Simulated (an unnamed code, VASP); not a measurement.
# Cross-check of SnS2 between VASP and the unnamed code

Aim: how closely do two programs agree when they are given the same cell, functional and k mesh? Of the first pair: The structure shown is the start of the unnamed-code relaxation below; VASP solves that cell, so the two are compared at the walk's first step.

Main program and level: unnamed code; plane waves, with VASP 6.6.1 beside it; revPBE.

**1. The structure**

The cell holds 3 atoms: 1 Sn and 2 S. Cell: a = 3.250 Å, b = 3.250 Å, c = 29.124 Å, α = 90.0°, β = 90.0°, γ = 60.0°. Vacuum lies along c. The height across the vacuum is the one that the program set for its solve, not the one typed.

**2. The unnamed code: relaxation, revPBE**

The unnamed code runs on its default PAW (the set named soft_2) files.

The two programs are compared at the cell with which this relaxation starts, whose forces are those of its first step.

File input.yaml:

```yaml
crystal:
  lattice:
    - [3.2495790514, -8.0e-10, 0.0]
    - [1.62491352, 2.8141464184, 0.0]
    - [0.0, 0.0, 18.80506101]
  atoms:
    - { symbol: Sn, position: [0.0, 0.0, 0.5000806] }
    - { symbol: S, position: [0.33278501, 0.33278501, 0.57077285] }
    - { symbol: S, position: [0.66604039, 0.66604039, 0.42922715] }
  periodic: [true, true, false]
kpoints:
  mp_grid: { grid: [8, 8, 1] }
scf:
  occupations: { method: fermi_dirac, width: 0.05 }
hamiltonian:
  xc: revpbe
output:
  forces: true
  stress: true
relax:
  f_tol: 0.02
  max_steps: 50
  cell: {}
```

The run is started by

```bash
dft run input.yaml --threads 1 --pin off --max-ram 4096MiB --backend cpu --events-out ev --progress --plain --runs-dir out
```

Numbers of over 12 decimals in the logs are rounded to 6 here.

Output:

```text
Warning: crystal.periodic: the lattice vector that does not repeat stood 0.000° off the slab's normal, 18.805 Å along it as the deck builds it. The run solves the slab on a vector along the normal, 29.124 Å long, with every atom where it was (on the deck's vector they left 16.14 Å outside them, and the widest stretch free of ions among them is 1.33 Å). A fractional position that the run reports is one of the run's ce [...]
crystal.periodic: the lattice vector that does not repeat stood 0.000° off the slab's normal, 18.805 Å along it as the deck builds it. The run solves the slab on a vector along the normal, 29.124 Å long, with every atom where it was (on the deck's vector they left 16.14 Å outside them, and the widest stretch free of ions among them is 1.33 Å). A fractional position that the run reports is one of the run's cell, which [...]
Engine: dft, aarch64-unknown-linux-gnu
Pseudopotentials: kind: paw
Pseudopotential: Sn, paw, valence charge 14, recommended cutoff 420 eV (normal), Sn.paw
Pseudopotential: S, paw, valence charge 6, recommended cutoff 420 eV (normal), S.paw
Functional definition: revPBE
  parameter kappa = 1.245
  parameter beta = 0.066725
  exchange = pbe_x(kappa = kappa, mu = beta*pi^2/3)
  correlation = pbe_c(beta = beta)
Crystal: 3 atoms, lattice volume = 266.329 Å³
Basis set: ecut = 420 eV, 5317 PW (Γ), exchange–correlation on 48×48×400 points (8 copies of the dense FFT grid, shifted against one another)
Bands: 17, of which v1, the nominal top of the filled ones, is band 13 counted from 1 (12 counted from 0)
Symmetry: 2 space group operations
Space group: Cm (ITA 8), of the structure as read, at distance tolerance 6.4e-5 Å
k-points: 21 of 64 (time reversal used)
Non-local potential: Sn, projectors of the file, l = 0: 2, l = 1: 2, l = 2: 2, l = 3: 2
Non-local potential: S, projectors of the file, l = 0: 2, l = 1: 2, l = 2: 2
PAW form: soft (Blöchl's): semilocal exchange-correlation on the pseudo side does not see the compensation charge
PAW frozen core: Sn, regenerated for the run's functional, and the local potential with it (the file was generated under x = pbe(κ = 0.804, μ = 0.219515), c = pbe(β = 0.066725))
PAW frozen core: S, regenerated for the run's functional, and the local potential with it (the file was generated under x = pbe(κ = 0.804, μ = 0.219515), c = pbe(β = 0.066725))
PAW one-centre angular grid: Sn, 590 points (default); XC on 64 Gauss nodes
PAW one-centre angular grid: S, 110 points (default); XC on 64 Gauss nodes
Initial density: superposition of atomic densities (neutral atoms: chi_scale 0, normalization atom), corrected by the library's trained network
Initial wavefunctions: pseudopotential atomic-orbital guess
Functional: x = revpbe(κ = 1.245, μ = 0.219515), c = pbe(β = 0.066725)
[...]
SCF iter   8: F=-7840.626090 eV  HF=-7840.626090 eV  |F-HF|=6.55e-11  |Δ(HF+E_count)|=   1.28e-9  Δρ=6.61e-8  dr2=8.22e-12  ethr=1.00e-12  ⟨swp⟩=7.2  Hψ=2638  notcnv=0
SCF 7 converged in 8 iterations: F = -7840.626090 eV  dr2 = 8.22e-12
relax step   7: F+E_penalty+E_count = -7840.62609005 eV  Δ(F+E_penalty+E_count) = -1.337e-2 eV  max|allowed force component| = 9.440e-3 eV/Å  Δτ_max = 0.0000 Å  P = +0.115 N/m  Ω = 349.703 Å³  fix = [c, alpha, beta]  reactions: c +0.000 N/m; alpha +0.000, beta +0.000 N/m/rad  stress off target by 1.15e-1 N/m on what of the cell is left free  SCF on the basis re-selected at this cell (its energy is not comparable with the rows above)  (8 SCF iters)
[...]
relax step   8: F+E_penalty+E_count = -7840.62612639 eV  Δ(F+E_penalty+E_count) = -3.634e-5 eV  max|allowed force component| = 2.406e-2 eV/Å  Δτ_max = 0.0056 Å  P = +0.023 N/m  Ω = 350.941 Å³  energy of the carried Pulay correction = -6.464e-5 eV  fix = [c, alpha, beta]  reactions: c +0.000 N/m; alpha +0.000, beta +0.000 N/m/rad  (7 SCF iters, dr2 threshold 2.06e-8 eV, accepted)
[...]
relax step   9: F+E_penalty+E_count = -7840.62619369 eV  Δ(F+E_penalty+E_count) = -6.731e-5 eV  max|allowed force component| = 3.156e-4 eV/Å  Δτ_max = 0.0026 Å  P = -0.001 N/m  Ω = 350.813 Å³  energy of the carried Pulay correction = -5.794e-5 eV  fix = [c, alpha, beta]  reactions: c -0.000 N/m; alpha -0.000, beta -0.000 N/m/rad  (6 SCF iters, dr2 threshold 3.62e-8 eV, accepted)
[...]
relax step  10: F+E_penalty+E_count = -7840.62626064 eV  Δ(F+E_penalty+E_count) = -6.695e-5 eV  max|allowed force component| = 3.013e-4 eV/Å  Δτ_max = 0.0000 Å  P = -0.001 N/m  Ω = 350.813 Å³  fix = [c, alpha, beta]  reactions: c -0.000 N/m; alpha -0.000, beta -0.000 N/m/rad  stress off target by 1.27e-3 N/m on what of the cell is left free  SCF on the basis re-selected at this cell (its energy is not comparable with the rows above)  (6 SCF iters)
basis re-selected at this cell: Δ(F+E_penalty+E_count) = -6.695e-5 eV, ΔP = -0.000 N/m vs the last step (what re-selecting the basis moved, of the pressure what is left beyond the Pulay correction that the steps carried, after the strain that the cell walked since its last selection, with what the two solves' SCF thresholds leave and, on support functions, any second-order correction that the steps lacked; it is no m [...]
SCF converged after 6 iterations
Free energy (F): -7840.626261 eV
Harris-Foulkes:  -7840.626261 eV  (|F-HF|=1.75e-8)
Internal energy: -7840.626261 eV  (E = F + TS)
E sigma→0 (E₀):  -7840.626261 eV
Entropy (-TS):   -0.000000 eV (-0.000 meV/atom)
Fermi energy:    -5.958111 eV
--- Per-component energies (eV) ---
  E_band       = -456.810813
  E_kinetic    = 397.996892
  E_local      = -31510.431274  (includes V_loc(G=0)·N_el)
  E_nonlocal   = 25.643964
  E_hartree    = 15635.584649
  E_xc         = -574.506949
  E_vxc        = -266.752430  (∫ρ·V_xc dr)
  E_paw        = -5353.570405  (= ΣΔE_a)
  E_vpaw       = -374.437257  (= ΣTr[D̂ρ^β])
  E_aug_tail   = 0.000003  (compensation charges beyond the density's cutoff)
  E_ewald      = 13538.692870
  E_core_change = -0.036011  (= ΣΔE_core)
  E_smearing   = -0.000000  (= −TS)
  E_closure    = 0.000000  (closes the sum)
  Σ components = -7840.626261   (vs F -7840.626261, Δ=0.00e0)
--- Forces (eV/Å), atoms counted from 1 ---
  atom   1  Sn    -0.00000945    -0.00000545    -0.00001696
  atom   2  S      0.00000432     0.00000249     0.00030123
  atom   3  S      0.00000517     0.00000298    -0.00028462
  max |Σ_I F_I| component: 3.50e-7 eV/Å
--- 2D stress c σ (N/m, compression-positive) ---
       -0.001264       0.000005       0.000000
        0.000005      -0.001269      -0.000000
        0.000000      -0.000000      -0.000000
  P = ½ c Tr σ = -0.0013 N/m
--- Relaxed structure (8 steps of the walk, 8 accepted, 2 SCFs on fresh bases) ---
  F+E_penalty+E_count = -7840.62626064 eV   max|allowed force component| = 3.013e-4 eV/Å   (the final SCF, on the basis selected at the relaxed cell)
  cell:  # Å, volume = 350.8132 Å³
    - [3.729499, -8.250810435998053e-5, 0]
    - [1.864820, 3.229800, 0]
    - [0, 0, 29.123551]
  atoms:
    - { symbol: Sn, position: [-0.000391326, -0.000391326, 0.322867] }
    - { symbol: S, position: [0.332942, 0.332942, 0.373661] }
    - { symbol: S, position: [0.666275, 0.666275, 0.272074] }
```

The job ended after 97 s (1 thread of Arm Neoverse V1, shared host; peak memory 0.48 GiB).

**3. VASP: single point, revPBE, start cell, pair 1**

The same cell, functional, mesh and smearing now go to VASP, with its own data sets.

Lines of VASP's logs that name or quote its potential files are left out.

File INCAR:

```
SYSTEM = SnS2
PREC = Accurate
ENCUT = 400
EDIFF = 1E-06
NELM = 120
ISMEAR = -1
SIGMA = 0.05
LREAL = .FALSE.
ALGO = Normal
GGA = RE
NBANDS = 19
LORBIT = 11
LWAVE = .FALSE.
LCHARG = .FALSE.
ISIF = 2
LDIPOL = .TRUE.
IDIPOL = 3
DIPOL = 0.5 0.5 0.323
LVHAR = .TRUE.
LASPH = .TRUE.
GGA_COMPAT = .FALSE.
EFERMI = MIDGAP
NELMDL = -8
```

File POSCAR:

```
SnS2
1.0
    3.2495790000      0.0000000000      0.0000000000
    1.6249140000      2.8141460000      0.0000000000
    0.0000000000      0.0000000000     29.1235510000
Sn S
1 2
Direct
    0.0000000000      0.0000000000      0.3229017643
    0.3327848777      0.3327851505      0.3685477090
    0.6660403048      0.6660404258      0.2771517457
```

File KPOINTS:

```
Automatic mesh
0
Gamma
8 8 1
0 0 0
```

The projector-augmented-wave data sets are Sn_d and S (PBE family, release 64).

The run is started by

```bash
mpirun -np 1 vasp_std
```

Output:

```text
[banner, memory and clock lines left out]
running    1 mpi-ranks, on    1 nodes
 distrk:  each k-point on    1 cores,    1 groups
 distr:  one band on    1 cores,    1 groups

 POSCAR found type information on POSCAR SnS
 POSCAR found :  2 types and       3 ions
|                                                                             |
|               ----> ADVICE to this user running VASP <----                  |
|                                                                             |
|     You enforced a specific xc type in the INCAR file but a different       |
|     [... a line on the potential file left out ...]
|     I HOPE YOU KNOW WHAT YOU ARE DOING!                                     |
|                                                                             |

 LDA part: xc-table for (Slater+PW92), standard interpolation
 POSCAR, INCAR and KPOINTS ok, starting setup
 FFT: planning ... GRIDC
 FFT: planning ... GRID_SOFT
 FFT: planning ... GRID
 WAVECAR not read
 entering main loop
       N       E                     dE             d eps       ncg     rms          rms(c)
DAV:   1     0.191222901367E+03    0.19122E+03   -0.10319E+04   966   0.919E+02
DAV:   2     0.102900963545E+02   -0.18093E+03   -0.17475E+03  1052   0.232E+02
DAV:   3    -0.949089129460E+01   -0.19781E+02   -0.19744E+02  1037   0.967E+01
DAV:   4    -0.998898094753E+01   -0.49809E+00   -0.49778E+00  1302   0.172E+01
DAV:   5    -0.999381728546E+01   -0.48363E-02   -0.48354E-02  1211   0.155E+00
DAV:   6    -0.999399488412E+01   -0.17760E-03   -0.17759E-03  1310   0.216E-01
DAV:   7    -0.999399953402E+01   -0.46499E-05   -0.46498E-05  1241   0.286E-02
DAV:   8    -0.999399967312E+01   -0.13911E-06   -0.13901E-06  1109   0.473E-03    0.159E+01
DAV:   9    -0.937305336998E+01    0.62095E+00   -0.93067E-01  1163   0.122E+01    0.106E+01
DAV:  10    -0.929872081250E+01    0.74333E-01   -0.11526E+00  1206   0.857E+00    0.155E+00
DAV:  11    -0.925667672261E+01    0.42044E-01   -0.24572E-01  1119   0.561E+00    0.962E-01
DAV:  12    -0.925718701040E+01   -0.51029E-03   -0.92999E-03  1030   0.775E-01    0.429E-01
DAV:  13    -0.925679867853E+01    0.38833E-03   -0.12163E-03  1203   0.579E-01    0.484E-01
DAV:  14    -0.925620810658E+01    0.59057E-03   -0.56015E-04  1117   0.157E-01    0.194E-01
[...]
DAV:  19    -0.925595466462E+01   -0.10979E-03   -0.12996E-05   899   0.159E-02    0.141E-02
DAV:  20    -0.925598482510E+01   -0.30160E-04   -0.85231E-07   954   0.413E-03    0.223E-03
DAV:  21    -0.925601434214E+01   -0.29517E-04   -0.72179E-07   874   0.353E-03    0.178E-03
DAV:  22    -0.925602242375E+01   -0.80816E-05   -0.91405E-08   970   0.128E-03    0.212E-03
DAV:  23    -0.925603730499E+01   -0.14881E-04   -0.46902E-07   792   0.233E-03    0.125E-03
DAV:  24    -0.925603957750E+01   -0.22725E-05   -0.31150E-08   943   0.133E-03    0.303E-04
DAV:  25    -0.925604295911E+01   -0.33816E-05   -0.84205E-08   832   0.953E-04    0.964E-05
DAV:  26    -0.925604357134E+01   -0.61223E-06   -0.65936E-09   911   0.392E-04
   1 F= -.92560436E+01 E0= -.92560436E+01  d E =-.159939E-09
```

[end of part 1 of 2]

[Lines on the potential files, build, host, timing and source positions are cut from VASP's logs without a mark.]

[Logs are printed without paths, hosts, clocks, repeated set-up lines and the standing remarks that a program may print on its own settings, such as how far it seeks lower states.]

[Hosts, paths, dates, database ids (printed as entryN), source tags and the programs' standing remarks are cut or masked in the printed files.]

[VASP runs that did not converge can be left out without a line of their own.]
